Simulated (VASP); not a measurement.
# SnSeS (P3m1) in VASP: single point with PBEsol

Aim: the single point of SnSeS with PBEsol.

Program: VASP 6.6.1. These are calculated values, not measurements. Logs are shortened: lines on timing, memory, paths and dates and some standing lists are left out, and cuts for length are marked.

### Step 1. The cell of the first run

Symmetry: P3m1, No. 156, trigonal system. Conventional cell: a = 3.858 Å, b = 3.858 Å, c = 6.529 Å, α = 90.00°, β = 90.00°, γ = 120.00°. Within 3.5 Å of Sn (site symmetry 3m) lie 3 S at 2.68 Å and 3 Se at 2.76 Å. Within 3.6 Å of Se (site symmetry 3m) lie 3 Sn at 2.76 Å. S (site symmetry 3m) has 3 Sn at 2.68 Å within 3.5 Å.

### Step 2. Single point, PBEsol

Contents of INCAR:

```
SYSTEM = SnSeS
  ALGO = Normal
  EDIFF = 1E-6
  ENCUT = 500
  GGA = PS
  GGA_COMPAT = .False.
  ISIF = 2
  ISMEAR = 0
  LASPH = .True.
  LCHARG = .False.
  LREAL = .False.
  LWAVE = .False.
  NBANDS = 20
  NELM = 120
  PREC = Accurate
  SIGMA = 0.01
```

Contents of KPOINTS:

```
k-points
0
Gamma
  6 6 4
  0 0 0
```

Contents of POSCAR:

```
SnSeS
1.0
    3.8579140108      0.0000000000      0.0000000000
   -1.9289564924      3.3410512092      0.0000000000
    0.0000000000      0.0000000000      6.5293978044
Sn Se S
1 1 1
Direct
    0.3333333333      0.6666666667      0.0076460000
    0.0000000000      0.0000000000      0.7577100000
    0.6666666667      0.3333333333      0.2346450000
```

Potentials or basis: VASP PAW PBE potentials, release 64 (Sn_d, Se, S).

Run with:

```
cat potpaw_PBE.64/Sn_d/POTCAR potpaw_PBE.64/Se/POTCAR potpaw_PBE.64/S/POTCAR > POTCAR
mpirun -np 1 vasp_std > vasp.out
```

OUTCAR:

```text
SYSTEM = SnSeS
   EDIFF = 1E-6
   ENCUT = 500
   GGA = PS
   ISIF = 2
   ISMEAR = 0
   LASPH = .True.
   LREAL = .False.
   NELM = 120
   PREC = Accurate

 ion  position               nearest neighbor table
   1  0.333  0.667  0.008-   3 2.68   3 2.68   3 2.68   2 2.76   2 2.76   2 2.76
   2  0.000  0.000  0.758-   1 2.76   1 2.76   1 2.76
   3  0.667  0.333  0.235-   1 2.68   1 2.68   1 2.68

  LATTYP: Found a hexagonal cell.
 ALAT       =     3.8579140108
 C/A-ratio  =     1.6924684651

  Lattice vectors:

 A1 = (   3.8579140108,   0.0000000000,   0.0000000000)
 A2 = (  -1.9289564924,   3.3410512092,   0.0000000000)
 A3 = (   0.0000000000,   0.0000000000,   6.5293978044)

Analysis of symmetry for initial positions (statically):
=====================================================================
 Subroutine PRICEL returns:
 Original cell was already a primitive cell.

 Routine SETGRP: Setting up the symmetry group for a
 hexagonal supercell.

 Subroutine GETGRP returns: Found  6 space group operations
 (whereof  6 operations were pure point group operations)
 out of a pool of 24 trial point group operations.

The static configuration has the point symmetry C_3v.

Analysis of symmetry for dynamics (positions and initial velocities):
=====================================================================
 Subroutine PRICEL returns:
 Original cell was already a primitive cell.

 Routine SETGRP: Setting up the symmetry group for a
 hexagonal supercell.

 Subroutine GETGRP returns: Found  6 space group operations
 (whereof  6 operations were pure point group operations)
 out of a pool of 24 trial point group operations.

The dynamic configuration has the point symmetry C_3v.

 Subroutine INISYM returns: Found  6 space group operations
 (whereof  6 operations are pure point group operations),
 and found     1 'primitive' translations

----------------------------------------------------------------------------------------

                                     Primitive cell

  volume of cell :      84.1606

  direct lattice vectors                    reciprocal lattice vectors
     3.857914011  0.000000000  0.000000000     0.259207436  0.149653458  0.000000000
    -1.928956492  3.341051209  0.000000000     0.000000000  0.299306996  0.000000000
     0.000000000  0.000000000  6.529397804     0.000000000  0.000000000  0.153153481

  length of vectors
     3.857914011  3.857913469  6.529397804     0.299306954  0.299306996  0.153153481

  position of ions in fractional coordinates (direct lattice)
     0.333333333  0.666666667  0.007646000
     0.000000000  0.000000000  0.757710000
     0.666666667  0.333333333  0.234645000

  ion indices of the primitive-cell ions
   primitive index   ion index
                 1           1
                 2           2
                 3           3

----------------------------------------------------------------------------------------

 KPOINTS: k-points

Automatic generation of k-mesh.
 Grid dimensions read from file:
 generate k-points for:    6    6    4

 Generating k-lattice:

  Cartesian coordinates                     Fractional coordinates (reciprocal lattice)
     0.043201239  0.024942243  0.000000000     0.166666667  0.000000000  0.000000000
     0.000000000  0.049884499  0.000000000     0.000000000  0.166666667  0.000000000
     0.000000000  0.000000000  0.038288370     0.000000000  0.000000000  0.250000000

  Length of vectors
     0.049884492  0.049884499  0.038288370

  Shift w.r.t. Gamma in fractional coordinates (k-lattice)
     0.000000000  0.000000000  0.000000000

 Subroutine IBZKPT returns following result:
 ===========================================

 Found     24 irreducible k-points:

 Following reciprocal coordinates:
            Coordinates               Weight
  0.000000  0.000000  0.000000      1.000000
  0.166667  0.000000  0.000000      6.000000
  0.333333  0.000000  0.000000      6.000000
  0.500000  0.000000  0.000000      3.000000
  0.166667  0.166667  0.000000      6.000000
  0.333333  0.166667  0.000000     12.000000
[... 16 lines left out ...]
  0.333333  0.166667  0.500000     12.000000
  0.333333  0.333333  0.500000      2.000000
   k-points           NKPTS =     24   k-points in BZ     NKDIM =     24   number of bands    NBANDS=     20
   number of dos      NEDOS =    301   number of ions     NIONS =      3
   total plane-waves  NPLWV =  37632
   dimension x,y,z NGX =    28 NGY =   28 NGZ =   48
   dimension x,y,z NGXF=    56 NGYF=   56 NGZF=   96
   ions per type =               1   1   1
   NGX,Y,Z   is equivalent  to a cutoff of  12.07, 12.07, 12.22 a.u.
   NGXF,Y,Z  is equivalent  to a cutoff of  24.13, 24.13, 24.44 a.u.
 SYSTEM =  SnSeS
   PREC   = accura    normal or accurate (medium, high low for compatibility)
   ISTART =      0    job   : 0-new  1-cont  2-samecut
   ICHARG =      2    charge: 1-file 2-atom 10-const
   ISPIN  =      1    spin polarized calculation?
   LNONCOLLINEAR =      F non collinear calculations
   LSORBIT =      F    spin-orbit coupling
   LASPH  =      T    aspherical Exc in radial PAW
   ENCUT  =  500.0 eV  36.75 Ry    6.06 a.u.   7.03  7.03 11.90*2*pi/ulx,y,z
   NELM   =    120;   NELMIN=  2; NELMDL= -5     # of ELM steps
   EDIFF  = 0.1E-05   stopping-criterion for ELM
   LREAL  =      F    real-space projection
   EDIFFG = 0.1E-04   stopping-criterion for IOM
   NSW    =      0    number of steps for IOM
   IBRION =     -1    ionic relax: 0-MD 1-quasi-New 2-CG
   NFREE  =      0    steps in history (QN), initial steepest desc. (CG)
   ISIF   =      2    stress and relaxation
   ISYM   =      2    0-nonsym 1-usesym 2-fastsym
   POTIM  = 0.5000    time-step for ionic-motion
   TEBEG  =    0.0;   TEEND  =   0.0 temperature during run
   PSTRESS=    0.0 pullay stress
   NELECT =      26.0000    total number of electrons
   NUPDOWN=      -1.0000    fix difference up-down
   EMIN   =  10.00;   EMAX   =-10.00  energy-range for DOS
   EFERMI =   0.00;   METHOD = LEGACY
   ISMEAR =     0;   SIGMA  =   0.01  broadening in eV -4-tet -1-fermi 0-gaus
   EFERMI_NEDOS =   21; number of points for ismear=-14 and -15
   IALGO  =     38    algorithm
   IMIX   =      4    mixing-type and parameters
     AMIX     =   0.40;   BMIX     =  1.00
     AMIX_MAG =   1.60;   BMIX_MAG =  1.00
  volume/ion in A,a.u.               =      28.05       189.31
  Fermi-wavevector in a.u.,A,eV,Ry     =   1.106699  2.091359 16.664192  1.224784
  Thomas-Fermi vector in A             =   2.243204
   LORBIT       =      0    0 simple, 1 ext, 2 COOP (PROOUT), +10 PAW based schemes
   GGA     = PS    functional components
   LHFCALC =     F    Hartree Fock is set to
   AEXX    =    0.0000 exact exchange contribution
   IVDW    =     0    specifies the selected vdW correction
   LEPSILON=     F    determine dielectric tensor
   LRPA    =     F    only Hartree local field effects (RPA)
 non-spin polarized calculation
 Gauss-broadening in eV      SIGMA  =   0.01
  energy-cutoff  :      500.00
  volume of cell :       84.16
 maximum number of plane-waves:      2160
   NGX = 15   NGY = 15   NGZ = 23

 number of electron      25.9999996 magnetization

 Free energy of the ion-electron system (eV)
  ---------------------------------------------------
  ext. energy  EPLUGINS =         0.00000000
  ---------------------------------------------------
  free energy    TOTEN  =       -13.45669628 eV

  energy without entropy =      -13.45669628  energy(sigma->0) =      -13.45669628

 E-fermi :   2.8861     XC(G=0):  -8.9781

 val. band max:        2.8370434244   @ k =   0.0000   0.0000   0.5000
 cond. band min:       3.6258314313   @ k =   0.5000   0.0000   0.5000
 fundamental gap:      0.7887880069
 Fermi energy:         2.8860720950

 k-point     1 :       0.0000    0.0000    0.0000
  band No.  band energies     occupation
      1     -18.1243      2.00000
      2     -18.1243      2.00000
      3     -18.1035      2.00000
      4     -18.0880      2.00000
      5     -18.0880      2.00000
      6     -10.3358      2.00000
[... 12 lines left out ...]
     19      11.8379      0.00000
     20      11.8504      0.00000

 k-point     2 :       0.1667    0.0000    0.0000
  band No.  band energies     occupation
      1     -18.1339      2.00000
      2     -18.1164      2.00000
      3     -18.0979      2.00000
      4     -18.0920      2.00000
      5     -18.0865      2.00000
      6     -10.0865      2.00000
[... 12 lines left out ...]
     19      11.3786      0.00000
     20      11.7443      0.00000

 k-point     3 :       0.3333    0.0000    0.0000
  band No.  band energies     occupation
      1     -18.1562      2.00000
      2     -18.1085      2.00000
      3     -18.1041      2.00000
      4     -18.0792      2.00000
      5     -18.0753      2.00000
      6      -9.4324      2.00000
[... 12 lines left out ...]
     19      11.5281      0.00000
     20      12.1163      0.00000

 k-point     4 :       0.5000    0.0000    0.0000
  band No.  band energies     occupation
      1     -18.1679      2.00000
      2     -18.1082      2.00000
      3     -18.1079      2.00000
      4     -18.0713      2.00000
      5     -18.0662      2.00000
      6      -8.8869      2.00000
[... 12 lines left out ...]
     19      12.0644      0.00000
     20      12.8498      0.00000

 k-point     5 :       0.1667    0.1667    0.0000
  band No.  band energies     occupation
      1     -18.1448      2.00000
      2     -18.1148      2.00000
      3     -18.0970      2.00000
      4     -18.0913      2.00000
      5     -18.0763      2.00000
      6      -9.6294      2.00000
[... 12 lines left out ...]
     19      10.2617      0.00000
     20      12.1934      0.00000
[... 353 lines left out ...]
      6      -8.8436      2.00000
[... 12 lines left out ...]
     19      12.4488      0.00000
     20      12.8088      0.00000

 k-point    22 :       0.1667    0.1667    0.5000
  band No.  band energies     occupation
      1     -18.1449      2.00000
      2     -18.1148      2.00000
      3     -18.0970      2.00000
      4     -18.0913      2.00000
      5     -18.0763      2.00000
      6      -9.5541      2.00000
[... 12 lines left out ...]
     19      10.9998      0.00000
     20      11.7149      0.00000

 k-point    23 :       0.3333    0.1667    0.5000
  band No.  band energies     occupation
      1     -18.1560      2.00000
      2     -18.1169      2.00000
      3     -18.1005      2.00000
      4     -18.0792      2.00000
      5     -18.0693      2.00000
      6      -8.9005      2.00000
[... 12 lines left out ...]
     19      11.4590      0.00000
     20      12.1396      0.00000

 k-point    24 :       0.3333    0.3333    0.5000
  band No.  band energies     occupation
      1     -18.1383      2.00000
      2     -18.1370      2.00000
      3     -18.0856      2.00000
      4     -18.0850      2.00000
      5     -18.0755      2.00000
      6      -8.5654      2.00000
[... 12 lines left out ...]
     19      11.5953      0.00000
     20      11.9214      0.00000

------------------------ aborting loop because EDIFF is reached ----------------------------------------

  FORCE on cell =-STRESS in cart. coord.  units (eV):
  Direction    XX          YY          ZZ          XY          YZ          ZX
  --------------------------------------------------------------------------------------
  -------------------------------------------------------------------------------------
  Total       -2.7382274     -2.7382268     -2.1421035     -0.0000004      0.0000000      0.0000000
  in kB      -52.1280270    -52.1280167    -40.7795319     -0.0000080      0.0000000      0.0000000
  external PRESSURE =     -48.3451918 kB  Pullay stress =       0.0000000 kB

 VOLUME and BASIS-vectors are now :
 -----------------------------------------------------------------------------
  energy-cutoff  :      500.00
  volume of cell :       84.16
      direct lattice vectors                 reciprocal lattice vectors
     3.857914011  0.000000000  0.000000000     0.259207436  0.149653458  0.000000000
    -1.928956492  3.341051209  0.000000000     0.000000000  0.299306996  0.000000000
     0.000000000  0.000000000  6.529397804     0.000000000  0.000000000  0.153153481

 POSITION                                       TOTAL-FORCE (eV/Angst)
 -----------------------------------------------------------------------------------
      0.00000      2.22737      0.04992         0.000000     -0.000000     -0.057652
      0.00000      0.00000      4.94739        -0.000000      0.000000      0.606707
      1.92896      1.11368      1.53209         0.000000      0.000000     -0.549054
 -----------------------------------------------------------------------------------
    total drift:                                0.000000      0.000001     -0.000234

  FREE ENERGIE OF THE ION-ELECTRON SYSTEM (eV)
  ---------------------------------------------------
  free  energy   TOTEN  =       -13.4566962804 eV

  energy  without entropy=      -13.4566962804  energy(sigma->0) =      -13.45669628
```

It took 30 s on 1 thread of Intel Xeon (Emerald Rapids), shared host; peak memory 0.2 GiB.

What came out:

```yaml
Free_energy: -13.4567 eV
Pressure: -4.8 GPa
Largest_force: 0.607 eV/Å
Band_gap_on_the_k_mesh: 0.79 eV (least direct gap 0.99 eV)
```

Forces on the atoms (eV/Å):
```
Sn   0.000  0.000 -0.058
Se   0.000  0.000  0.607
S    0.000  0.000 -0.549
```

Levels at points of the mesh, in eV from the valence-band top:
```tsv
k point	band 10	band 11	band 12	band 13	band 14	band 15	band 16	band 17
(0.00, 0.00, 0.00)	-0.84	-0.30	-0.04	-0.04	0.95	3.09	4.67	4.67
(0.50, 0.00, 0.00)	-2.39	-2.29	-0.85	-0.29	1.03	3.91	5.54	5.73
(0.00, 0.00, 0.50)	-0.86	-0.86	0.00	0.00	1.95	3.05	4.55	4.55
(0.50, 0.00, 0.50)	-2.22	-1.88	-0.64	-0.47	0.79	4.22	5.06	5.97
```

Caveat: the cell stands under tension; semilocal functionals underestimate gaps, and a narrow one can read as zero; the PAW data sets were made with another functional, which shifts forces and pressure a little; spin-orbit coupling is left out, which moves the levels of the heavy elements; this functional lacks dispersion, which binds layers or chains, so the pressure and a relaxed spacing across them are unreliable.
